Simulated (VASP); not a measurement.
# CaAs2Pd2 (I4/mmm) in VASP: single point with PBEsol

Aim: the single point of CaAs2Pd2 with PBEsol.

Program: VASP 6.6.1. These are calculated values, not measurements. Logs are shortened: lines on timing, memory, paths and dates and some standing lists are left out, and cuts for length are marked.

## 1. The cell of the first run

The structure is tetragonal, space group I4/mmm (No. 139). The conventional cell has a = 4.279 Å, b = 4.279 Å, c = 10.122 Å, α = 90.00°, β = 90.00°, γ = 90.00°. Ca (site symmetry 4/mmm) has 10 As at 3.26 to 3.83 Å and 8 Pd at 3.31 Å and 4 Ca at 4.28 Å within 4.3 Å. As (site symmetry 4mm) has 1 As at 2.45 Å and 4 Pd at 2.51 Å and 4 Ca at 3.26 Å within 3.3 Å. Within 3.4 Å of Pd (site symmetry -4m2) lie 4 As at 2.51 Å and 4 Pd at 3.03 Å and 4 Ca at 3.31 Å.

## 2. Single point, PBEsol

INCAR

```
PREC = Accurate
ENCUT = 520
EDIFF = 1E-7
ISMEAR = 0
SIGMA = 0.1
LREAL = False
LASPH = True
NELM = 100
ALGO = Normal
ISIF = 2
LWAVE = False
LCHARG = False
GGA = PS
NBANDS = 28
```

KPOINTS

```
Automatic mesh
0
Gamma
  12 12 12
```

POSCAR

```
CaAs2Pd2
1.0
   -2.1393429423      2.1393429423      5.0610525114
    2.1393429423     -2.1393429423      5.0610525114
    2.1393429423      2.1393429423     -5.0610525114
Ca As Pd
1 2 2
Direct
    0.0000000000      0.0000000000      0.0000000000
    0.3788192189      0.3788192189      0.0000000000
    0.6211807811      0.6211807811      0.0000000000
    0.7500000000      0.2500000000      0.5000000000
    0.2500000000      0.7500000000      0.5000000000
```

Potentials or basis: VASP PAW PBE potentials, release 64 (Ca_sv, As, Pd).

Command:

```bash
$ cat potpaw_PBE.64/Ca_sv/POTCAR potpaw_PBE.64/As/POTCAR potpaw_PBE.64/Pd/POTCAR > POTCAR
$ mpirun -np 1 vasp_std > vasp.out
```

OUTCAR:

```text
PREC = Accurate
   ENCUT = 520
   EDIFF = 1E-7
   ISMEAR = 0
   LREAL = False
   LASPH = True
   NELM = 100
   ISIF = 2
   GGA = PS

 ion  position               nearest neighbor table
   1  0.000  0.000  0.000-
   2  0.379  0.379  0.000-   3 2.45   4 2.51   5 2.51   5 2.51   4 2.51
   3  0.621  0.621  0.000-   2 2.45   4 2.51   5 2.51   4 2.51   5 2.51
   4  0.750  0.250  0.500-   2 2.51   3 2.51   2 2.51   3 2.51   5 3.03   5 3.03   5 3.03   5 3.03

   5  0.250  0.750  0.500-   2 2.51   3 2.51   2 2.51   3 2.51   4 3.03   4 3.03   4 3.03   4 3.03

  LATTYP: Found a body centered tetragonal cell.
 ALAT       =     4.2786858846
 C/A-ratio  =     2.3657041661

  Lattice vectors:

 A1 = (  -2.1393429423,   2.1393429423,   5.0610525114)
 A2 = (   2.1393429423,  -2.1393429423,   5.0610525114)
 A3 = (   2.1393429423,   2.1393429423,  -5.0610525114)

Analysis of symmetry for initial positions (statically):
=====================================================================
 Subroutine PRICEL returns:
 Original cell was already a primitive cell.

 Routine SETGRP: Setting up the symmetry group for a
 body centered tetragonal supercell.

 Subroutine GETGRP returns: Found 16 space group operations
 (whereof 16 operations were pure point group operations)
 out of a pool of 16 trial point group operations.

The static configuration has the point symmetry D_4h.

Analysis of symmetry for dynamics (positions and initial velocities):
=====================================================================
 Subroutine PRICEL returns:
 Original cell was already a primitive cell.

 Routine SETGRP: Setting up the symmetry group for a
 body centered tetragonal supercell.

 Subroutine GETGRP returns: Found 16 space group operations
 (whereof 16 operations were pure point group operations)
 out of a pool of 16 trial point group operations.

The dynamic configuration has the point symmetry D_4h.

 Subroutine INISYM returns: Found 16 space group operations
 (whereof 16 operations are pure point group operations),
 and found     1 'primitive' translations

----------------------------------------------------------------------------------------

                                     Primitive cell

  volume of cell :      92.6535

  direct lattice vectors                    reciprocal lattice vectors
    -2.139342942  2.139342942  5.061052511     0.000000000  0.233716619  0.098793680
     2.139342942 -2.139342942  5.061052511     0.233716619  0.000000000  0.098793680
     2.139342942  2.139342942 -5.061052511     0.233716619  0.233716619  0.000000000
[... 94 lines left out ...]
   IBRION =     -1    ionic relax: 0-MD 1-quasi-New 2-CG
   NFREE  =      0    steps in history (QN), initial steepest desc. (CG)
   ISIF   =      2    stress and relaxation
   ISYM   =      2    0-nonsym 1-usesym 2-fastsym
   POTIM  = 0.5000    time-step for ionic-motion
   TEBEG  =    0.0;   TEEND  =   0.0 temperature during run
   PSTRESS=    0.0 pullay stress
   NELECT =      40.0000    total number of electrons
   NUPDOWN=      -1.0000    fix difference up-down
   EMIN   =  10.00;   EMAX   =-10.00  energy-range for DOS
   EFERMI =   0.00;   METHOD = LEGACY
   ISMEAR =     0;   SIGMA  =   0.10  broadening in eV -4-tet -1-fermi 0-gaus
   EFERMI_NEDOS =   21; number of points for ismear=-14 and -15
   IALGO  =     38    algorithm
   IMIX   =      4    mixing-type and parameters
     AMIX     =   0.40;   BMIX     =  1.00
     AMIX_MAG =   1.60;   BMIX_MAG =  1.00
  volume/ion in A,a.u.               =      18.53       125.05
  Fermi-wavevector in a.u.,A,eV,Ry     =   1.237298  2.338154 20.829242  1.530906
  Thomas-Fermi vector in A             =   2.371871
   LORBIT       =      0    0 simple, 1 ext, 2 COOP (PROOUT), +10 PAW based schemes
   GGA     = PS    functional components
   LHFCALC =     F    Hartree Fock is set to
   AEXX    =    0.0000 exact exchange contribution
   IVDW    =     0    specifies the selected vdW correction
   LEPSILON=     F    determine dielectric tensor
   LRPA    =     F    only Hartree local field effects (RPA)
 non-spin polarized calculation
 Gauss-broadening in eV      SIGMA  =   0.10
  energy-cutoff  :      520.00
  volume of cell :       92.65
 maximum number of plane-waves:      2528
 NGX is ok and might be reduce to    48
   NGX = 21   NGY = 21   NGZ = 21

 number of electron      40.0000005 magnetization

 Free energy of the ion-electron system (eV)
  ---------------------------------------------------
  ext. energy  EPLUGINS =         0.00000000
  ---------------------------------------------------
  free energy    TOTEN  =       -28.10093616 eV

  energy without entropy =      -28.09284202  energy(sigma->0) =      -28.09688909

 E-fermi :   7.1112     XC(G=0): -11.2050

 val. band max:        7.1095864829   @ k =   0.1667   0.0833   0.0833
 cond. band min:       7.1203854160   @ k =  -0.3333   0.5000   0.1667
 fundamental gap:      0.0107989331
 Fermi energy:         7.1111525324

 k-point     1 :       0.0000    0.0000    0.0000
  band No.  band energies     occupation
      1     -33.7886      2.00000
      2     -14.8997      2.00000
      3     -14.8997      2.00000
      4     -14.8830      2.00000
      5      -6.2458      2.00000
      6      -3.4843      2.00000
[... 733 lines left out ...]
     27      11.4486      0.00000
     28      11.9314      0.00000

 [... further k-points ...]

------------------------ aborting loop because EDIFF is reached ----------------------------------------

  FORCE on cell =-STRESS in cart. coord.  units (eV):
  Direction    XX          YY          ZZ          XY          YZ          ZX
  --------------------------------------------------------------------------------------
  -------------------------------------------------------------------------------------
  Total        0.1419558      0.1419558      0.1985253      0.0000000      0.0000000      0.0000000
  in kB        2.4547206      2.4547206      3.4329283      0.0000000      0.0000000      0.0000000
  external PRESSURE =       2.7807898 kB  Pullay stress =       0.0000000 kB

 VOLUME and BASIS-vectors are now :
 -----------------------------------------------------------------------------
  energy-cutoff  :      520.00
  volume of cell :       92.65
      direct lattice vectors                 reciprocal lattice vectors
    -2.139342942  2.139342942  5.061052511     0.000000000  0.233716619  0.098793680
     2.139342942 -2.139342942  5.061052511     0.233716619  0.000000000  0.098793680
     2.139342942  2.139342942 -5.061052511     0.233716619  0.233716619  0.000000000

 POSITION                                       TOTAL-FORCE (eV/Angst)
 -----------------------------------------------------------------------------------
      0.00000      0.00000      0.00000        -0.000000     -0.000000      0.000000
      0.00000      0.00000      3.83445        -0.000000     -0.000000     -0.015862
      0.00000      0.00000      6.28766         0.000000      0.000000      0.015862
      0.00000      2.13934      2.53053        -0.000000     -0.000000      0.000000
      2.13934      0.00000      2.53053        -0.000000     -0.000000      0.000000
 -----------------------------------------------------------------------------------
    total drift:                                0.000000     -0.000000      0.000000

  FREE ENERGIE OF THE ION-ELECTRON SYSTEM (eV)
  ---------------------------------------------------
  free  energy   TOTEN  =       -28.1009361614 eV

  energy  without entropy=      -28.0928420232  energy(sigma->0) =      -28.09688909
```

OSZICAR:

```text
N       E                     dE             d eps       ncg     rms          rms(c)
DAV:   1     0.265534800759E+03    0.26553E+03   -0.19148E+04  9128   0.135E+03
DAV:   2    -0.155660507012E+02   -0.28110E+03   -0.27240E+03  9764   0.319E+02
DAV:   3    -0.283214679815E+02   -0.12755E+02   -0.12537E+02 12740   0.628E+01
DAV:   4    -0.287831547357E+02   -0.46169E+00   -0.45984E+00 14280   0.962E+00
DAV:   5    -0.287879905771E+02   -0.48358E-02   -0.48337E-02 11740   0.999E-01    0.126E+01
DAV:   6    -0.283141489545E+02    0.47384E+00   -0.45674E+00 11172   0.151E+01    0.693E+00
DAV:   7    -0.281387873497E+02    0.17536E+00   -0.90729E-01 11232   0.761E+00    0.405E+00
DAV:   8    -0.281047791704E+02    0.34008E-01   -0.93997E-02 11500   0.184E+00    0.452E-01
DAV:   9    -0.281009179638E+02    0.38612E-02   -0.15486E-02 10976   0.845E-01    0.179E-01
DAV:  10    -0.281009269050E+02   -0.89411E-05   -0.18966E-03 11860   0.244E-01    0.897E-02
DAV:  11    -0.281009424242E+02   -0.15519E-04   -0.29525E-04 11700   0.114E-01    0.261E-02
DAV:  12    -0.281009358412E+02    0.65829E-05   -0.51657E-05 11412   0.537E-02    0.612E-03
DAV:  13    -0.281009359996E+02   -0.15841E-06   -0.34986E-06 12096   0.112E-02    0.250E-03
DAV:  14    -0.281009361539E+02   -0.15424E-06   -0.35174E-07 10308   0.333E-03    0.124E-03
DAV:  15    -0.281009361614E+02   -0.75202E-08   -0.16920E-07  5968   0.323E-03
   1 F= -.28100936E+02 E0= -.28096889E+02  d E =-.809414E-02
```

stdout:

```text
POSCAR found type information on POSCAR CaAsPd
 POSCAR found :  3 types and       5 ions
 scaLAPACK will be used
 -----------------------------------------------------------------------------
|                                                                             |
|                                                                             |
|     You enforced a specific xc type in the INCAR file but a different       |
|     I HOPE YOU KNOW WHAT YOU ARE DOING!                                     |
|                                                                             |
 -----------------------------------------------------------------------------

 LDA part: xc-table for (Slater+PW92), standard interpolation
 POSCAR, INCAR and KPOINTS ok, starting setup
 FFT: planning ... GRIDC
 FFT: planning ... GRID_SOFT
 FFT: planning ... GRID
 WAVECAR not read
 entering main loop
```

Run time: 13 min. Hardware: 1 thread of AMD EPYC 7R13 (Zen 3), shared host; peak memory 0.61 GiB.

What came out:

```yaml
Free_energy: -28.1009 eV
Pressure: 0.3 GPa
Largest_force: 0.016 eV/Å
Band_gap_on_the_k_mesh: zero (bands 20 and 21 overlap by 2.20 eV)
```

Forces on the atoms (eV/Å):
```
Ca   0.000  0.000  0.000
As   0.000  0.000 -0.016
As   0.000  0.000  0.016
Pd   0.000  0.000  0.000
Pd   0.000  0.000  0.000
```

Caveat: the PAW data sets were made with another functional, which shifts forces and pressure a little.
